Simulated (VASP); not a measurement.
# ScGa3 (Pm-3m) in VASP: notebook

ScGa3 is run at these levels: r2SCAN; tasks: single point.

Program: VASP 6.6.1. These are calculated values, not measurements. Logs are shortened: lines on timing, memory, paths and dates and some standing lists are left out, and cuts for length are marked.

## (1) The cell of the first run

Symmetry: Pm-3m, No. 221, cubic system. The conventional cell has a = 4.095 Å, b = 4.095 Å, c = 4.095 Å, α = 90.00°, β = 90.00°, γ = 90.00°. Sc (site symmetry m-3m) has 12 Ga at 2.90 Å within 3.8 Å. Within 3.8 Å of Ga (site symmetry 4/mmm) lie 4 Sc at 2.90 Å and 8 Ga at 2.90 Å.

## (2) Single point, r2SCAN

The input, POSCAR:

```
ScGa3
1.0
    4.0950000000      0.0000000000      0.0000000000
    0.0000000000      4.0950000000      0.0000000000
    0.0000000000      0.0000000000      4.0950000000
Sc Ga
1 3
Direct
    0.0000000000      0.0000000000      0.0000000000
    0.0000000000      0.5000000000      0.5000000000
    0.5000000000      0.0000000000      0.5000000000
    0.5000000000      0.5000000000      0.0000000000
```

The input, INCAR.step1:

```
SYSTEM = ScGa3
PREC = Accurate
ENCUT = 520
ISMEAR = 1
SIGMA = 0.1
LREAL = .FALSE.
LASPH = .TRUE.
NELM = 80
NBANDS = 33
GGA = PE
ALGO = Normal
EDIFF = 1E-4
LWAVE = .TRUE.
LCHARG = .FALSE.
```

The input, INCAR.step2:

```
SYSTEM = ScGa3
PREC = Accurate
ENCUT = 520
EDIFF = 1E-6
ISMEAR = 1
SIGMA = 0.1
LREAL = .FALSE.
LASPH = .TRUE.
NELM = 80
ALGO = Normal
ISIF = 2
LWAVE = .FALSE.
LCHARG = .FALSE.
METAGGA = R2SCAN
LMIXTAU = .TRUE.
NBANDS = 33
ISTART = 1
```

The input, KPOINTS:

```
Automatic mesh
0
G
  4 4 4
  0 0 0
```

Potentials or basis: VASP PAW PBE potentials, release 64 (Sc_sv, Ga_d).

Launch:

```console
$ cat potpaw_PBE.64/Sc_sv/POTCAR potpaw_PBE.64/Ga_d/POTCAR > POTCAR
$ cp INCAR.step1 INCAR
$ mpirun -np 1 vasp_std > vasp.out
$ cp INCAR.step2 INCAR
$ mpirun -np 1 vasp_std > vasp.out
```

OUTCAR:

```text
SYSTEM = ScGa3
   PREC = Accurate
   ENCUT = 520
   EDIFF = 1E-6
   ISMEAR = 1
   LREAL = .FALSE.
   LASPH = .TRUE.
   NELM = 80
   ISIF = 2
   METAGGA = R2SCAN
   ISTART = 1

 ion  position               nearest neighbor table
   1  0.000  0.000  0.000-   2 2.90   3 2.90   4 2.90   2 2.90   3 2.90   2 2.90   4 2.90   2 2.90
                             3 2.90   4 2.90   3 2.90   4 2.90
   2  0.000  0.500  0.500-   1 2.90   3 2.90   4 2.90   1 2.90   4 2.90   1 2.90   3 2.90   1 2.90
                             3 2.90   4 2.90   4 2.90   3 2.90
   3  0.500  0.000  0.500-   1 2.90   2 2.90   4 2.90   1 2.90   4 2.90   2 2.90   4 2.90   4 2.90
                             1 2.90   2 2.90   1 2.90   2 2.90
   4  0.500  0.500  0.000-   1 2.90   2 2.90   3 2.90   2 2.90   3 2.90   1 2.90   3 2.90   3 2.90
                             1 2.90   2 2.90   2 2.90   1 2.90

  LATTYP: Found a simple cubic cell.
 ALAT       =     4.0950000000

  Lattice vectors:

 A1 = (   4.0950000000,   0.0000000000,   0.0000000000)
 A2 = (   0.0000000000,   4.0950000000,   0.0000000000)
 A3 = (   0.0000000000,   0.0000000000,   4.0950000000)

Analysis of symmetry for initial positions (statically):
=====================================================================
 Subroutine PRICEL returns:
 Original cell was already a primitive cell.

 Routine SETGRP: Setting up the symmetry group for a
 simple cubic supercell.

 Subroutine GETGRP returns: Found 48 space group operations
 (whereof 48 operations were pure point group operations)
 out of a pool of 48 trial point group operations.

The static configuration has the point symmetry O_h .

Analysis of symmetry for dynamics (positions and initial velocities):
=====================================================================
 Subroutine PRICEL returns:
 Original cell was already a primitive cell.

 Routine SETGRP: Setting up the symmetry group for a
 simple cubic supercell.

 Subroutine GETGRP returns: Found 48 space group operations
 (whereof 48 operations were pure point group operations)
 out of a pool of 48 trial point group operations.

The dynamic configuration has the point symmetry O_h .

 Subroutine INISYM returns: Found 48 space group operations
 (whereof 48 operations are pure point group operations),
 and found     1 'primitive' translations

----------------------------------------------------------------------------------------

                                     Primitive cell

  volume of cell :      68.6692

  direct lattice vectors                    reciprocal lattice vectors
     4.095000000  0.000000000  0.000000000     0.244200244  0.000000000  0.000000000
     0.000000000  4.095000000  0.000000000     0.000000000  0.244200244  0.000000000
     0.000000000  0.000000000  4.095000000     0.000000000  0.000000000  0.244200244

  length of vectors
     4.095000000  4.095000000  4.095000000     0.244200244  0.244200244  0.244200244

  position of ions in fractional coordinates (direct lattice)
     0.000000000  0.000000000  0.000000000
     0.000000000  0.500000000  0.500000000
     0.500000000  0.000000000  0.500000000
     0.500000000  0.500000000  0.000000000

  ion indices of the primitive-cell ions
   primitive index   ion index
                 1           1
                 2           2
                 3           3
                 4           4

----------------------------------------------------------------------------------------

 KPOINTS: Automatic mesh

Automatic generation of k-mesh.
 Grid dimensions read from file:
 generate k-points for:    4    4    4

 Generating k-lattice:

  Cartesian coordinates                     Fractional coordinates (reciprocal lattice)
     0.061050061  0.000000000  0.000000000     0.250000000  0.000000000  0.000000000
     0.000000000  0.061050061  0.000000000     0.000000000  0.250000000  0.000000000
     0.000000000  0.000000000  0.061050061     0.000000000  0.000000000  0.250000000

  Length of vectors
     0.061050061  0.061050061  0.061050061

  Shift w.r.t. Gamma in fractional coordinates (k-lattice)
     0.000000000  0.000000000  0.000000000

 Subroutine IBZKPT returns following result:
 ===========================================

 Found     10 irreducible k-points:

 Following reciprocal coordinates:
            Coordinates               Weight
  0.000000  0.000000  0.000000      1.000000
  0.250000  0.000000  0.000000      6.000000
  0.500000  0.000000  0.000000      3.000000
  0.250000  0.250000  0.000000     12.000000
  0.500000  0.250000  0.000000     12.000000
  0.500000  0.500000  0.000000      3.000000
  0.250000  0.250000  0.250000      8.000000
  0.500000  0.250000  0.250000     12.000000
  0.500000  0.500000  0.250000      6.000000
  0.500000  0.500000  0.500000      1.000000
   k-points           NKPTS =     10   k-points in BZ     NKDIM =     10   number of bands    NBANDS=     33
   number of dos      NEDOS =    301   number of ions     NIONS =      4
   total plane-waves  NPLWV =  27000
   dimension x,y,z NGX =    30 NGY =   30 NGZ =   30
   dimension x,y,z NGXF=    60 NGYF=   60 NGZF=   60
   ions per type =               1   3
   NGX,Y,Z   is equivalent  to a cutoff of  12.18, 12.18, 12.18 a.u.
   NGXF,Y,Z  is equivalent  to a cutoff of  24.36, 24.36, 24.36 a.u.
 SYSTEM =  ScGa3
   PREC   = accura    normal or accurate (medium, high low for compatibility)
   ISTART =      1    job   : 0-new  1-cont  2-samecut
   ICHARG =      0    charge: 1-file 2-atom 10-const
   ISPIN  =      1    spin polarized calculation?
   LNONCOLLINEAR =      F non collinear calculations
   LSORBIT =      F    spin-orbit coupling
   LASPH  =      T    aspherical Exc in radial PAW
   ENCUT  =  520.0 eV  38.22 Ry    6.18 a.u.   7.61  7.61  7.61*2*pi/ulx,y,z
   NELM   =     80;   NELMIN=  2; NELMDL=  0     # of ELM steps
   EDIFF  = 0.1E-05   stopping-criterion for ELM
   LREAL  =      F    real-space projection
   EDIFFG = 0.1E-04   stopping-criterion for IOM
   NSW    =      0    number of steps for IOM
   IBRION =     -1    ionic relax: 0-MD 1-quasi-New 2-CG
   NFREE  =      0    steps in history (QN), initial steepest desc. (CG)
   ISIF   =      2    stress and relaxation
   ISYM   =      2    0-nonsym 1-usesym 2-fastsym
   POTIM  = 0.5000    time-step for ionic-motion
   TEBEG  =    0.0;   TEEND  =   0.0 temperature during run
   PSTRESS=    0.0 pullay stress
   NELECT =      50.0000    total number of electrons
   NUPDOWN=      -1.0000    fix difference up-down
   EMIN   =  10.00;   EMAX   =-10.00  energy-range for DOS
   EFERMI =   0.00;   METHOD = LEGACY
   ISMEAR =     1;   SIGMA  =   0.10  broadening in eV -4-tet -1-fermi 0-gaus
   EFERMI_NEDOS =   21; number of points for ismear=-14 and -15
   IALGO  =     38    algorithm
   IMIX   =      4    mixing-type and parameters
     AMIX     =   0.40;   BMIX     =  1.00
     AMIX_MAG =   1.60;   BMIX_MAG =  1.00
  volume/ion in A,a.u.               =      17.17       115.85
  Fermi-wavevector in a.u.,A,eV,Ry     =   1.472802  2.783192 29.513005  2.169145
  Thomas-Fermi vector in A             =   2.587772
   LORBIT       =      0    0 simple, 1 ext, 2 COOP (PROOUT), +10 PAW based schemes
   METAGGA = R2SCAN    functional components
   LHFCALC =     F    Hartree Fock is set to
   AEXX    =    0.0000 exact exchange contribution
   IVDW    =     0    specifies the selected vdW correction
   LEPSILON=     F    determine dielectric tensor
   LRPA    =     F    only Hartree local field effects (RPA)
 non-spin polarized calculation
 Methfessel and Paxton  Order N= 1 SIGMA  =   0.10
  energy-cutoff  :      520.00
  volume of cell :       68.67
 maximum number of plane-waves:      1856
   NGX = 15   NGY = 15   NGZ = 15

 number of electron      50.0000070 magnetization

 Free energy of the ion-electron system (eV)
  ---------------------------------------------------
  ext. energy  EPLUGINS =         0.00000000
  ---------------------------------------------------
  free energy    TOTEN  =       -47.76969843 eV

  energy without entropy =      -47.76726870  energy(sigma->0) =      -47.76888852

 E-fermi :   6.4782     XC(G=0): -12.6115

 val. band max:        6.3964969174   @ k =   0.2500   0.0000   0.0000
 cond. band min:       6.4835022832   @ k =   0.5000   0.2500   0.0000
 fundamental gap:      0.0870053659
 Fermi energy:         6.4781782666

 k-point     1 :       0.0000    0.0000    0.0000
  band No.  band energies     occupation
      1     -45.1889      2.00000
      2     -22.8916      2.00000
      3     -22.8916      2.00000
      4     -22.8916      2.00000
      5      -9.2372      2.00000
      6      -9.2216      2.00000
[... 25 lines left out ...]
     32      11.5982      0.00000
     33      11.5982      0.00000

 k-point     2 :       0.2500    0.0000    0.0000
  band No.  band energies     occupation
      1     -45.1882      2.00000
      2     -22.9084      2.00000
      3     -22.8908      2.00000
      4     -22.8908      2.00000
      5      -9.2069      2.00000
      6      -9.1874      2.00000
[... 25 lines left out ...]
     32      11.6054      0.00000
     33      12.0738      0.00000

 k-point     3 :       0.5000    0.0000    0.0000
  band No.  band energies     occupation
      1     -45.1876      2.00000
      2     -22.9252      2.00000
      3     -22.8901      2.00000
      4     -22.8901      2.00000
      5      -9.1905      2.00000
      6      -9.1199      2.00000
[... 25 lines left out ...]
     32      10.5304      0.00000
     33      10.9423      0.00000

 k-point     4 :       0.2500    0.2500    0.0000
  band No.  band energies     occupation
      1     -45.1876      2.00000
      2     -22.9077      2.00000
      3     -22.9057      2.00000
      4     -22.8901      2.00000
      5      -9.1682      2.00000
      6      -9.1637      2.00000
[... 169 lines left out ...]
     32      12.1581      0.00000
     33      12.7591      0.00000

 k-point     9 :       0.5000    0.5000    0.2500
  band No.  band energies     occupation
      1     -45.1857      2.00000
      2     -22.9171      2.00000
      3     -22.9171      2.00000
      4     -22.9016      2.00000
      5      -9.1128      2.00000
      6      -9.1128      2.00000
[... 25 lines left out ...]
     32      10.9008      0.00000
     33      13.8504      0.00000

 k-point    10 :       0.5000    0.5000    0.5000
  band No.  band energies     occupation
      1     -45.1852      2.00000
      2     -22.9145      2.00000
      3     -22.9145      2.00000
      4     -22.9145      2.00000
      5      -9.1438      2.00000
      6      -9.1438      2.00000
[... 25 lines left out ...]
     32      10.2521      0.00000
     33      17.4411      0.00000

------------------------ aborting loop because EDIFF is reached ----------------------------------------

  FORCE on cell =-STRESS in cart. coord.  units (eV):
  Direction    XX          YY          ZZ          XY          YZ          ZX
  --------------------------------------------------------------------------------------
  -------------------------------------------------------------------------------------
  Total        0.2311638      0.2311638      0.2311638     -0.0000000     -0.0000000     -0.0000000
  in kB        5.3934763      5.3934763      5.3934763     -0.0000000     -0.0000000     -0.0000000
  external PRESSURE =       5.3934763 kB  Pullay stress =       0.0000000 kB

 VOLUME and BASIS-vectors are now :
 -----------------------------------------------------------------------------
  energy-cutoff  :      520.00
  volume of cell :       68.67
      direct lattice vectors                 reciprocal lattice vectors
     4.095000000  0.000000000  0.000000000     0.244200244  0.000000000  0.000000000
     0.000000000  4.095000000  0.000000000     0.000000000  0.244200244  0.000000000
     0.000000000  0.000000000  4.095000000     0.000000000  0.000000000  0.244200244

 POSITION                                       TOTAL-FORCE (eV/Angst)
 -----------------------------------------------------------------------------------
      0.00000      0.00000      0.00000         0.000000      0.000000      0.000000
      0.00000      2.04750      2.04750         0.000000      0.000000      0.000000
      2.04750      0.00000      2.04750         0.000000      0.000000      0.000000
      2.04750      2.04750      0.00000         0.000000      0.000000      0.000000
 -----------------------------------------------------------------------------------
    total drift:                                0.000000      0.000000     -0.000000

  FREE ENERGIE OF THE ION-ELECTRON SYSTEM (eV)
  ---------------------------------------------------
  free  energy   TOTEN  =       -47.7696984321 eV

  energy  without entropy=      -47.7672687039  energy(sigma->0) =      -47.76888852
```

It used 160 s of CPU time on 1 thread of AMD EPYC 7R13 Processor (Zen 3), with other jobs on the host.

What came out:

| Item | Value |
| --- | --- |
| Free energy | -47.7697 eV |
| Pressure | 0.5 GPa |
| Band gap on the k mesh | zero (band 25 reaches 6.48 eV, above the bottom of band 26 at 3.03 eV) |

Caveat: the k points lie up to 0.38 Å⁻¹ apart; the PAW data sets were made with another functional, which shifts forces and pressure a little.

[end of part 1 of 2]
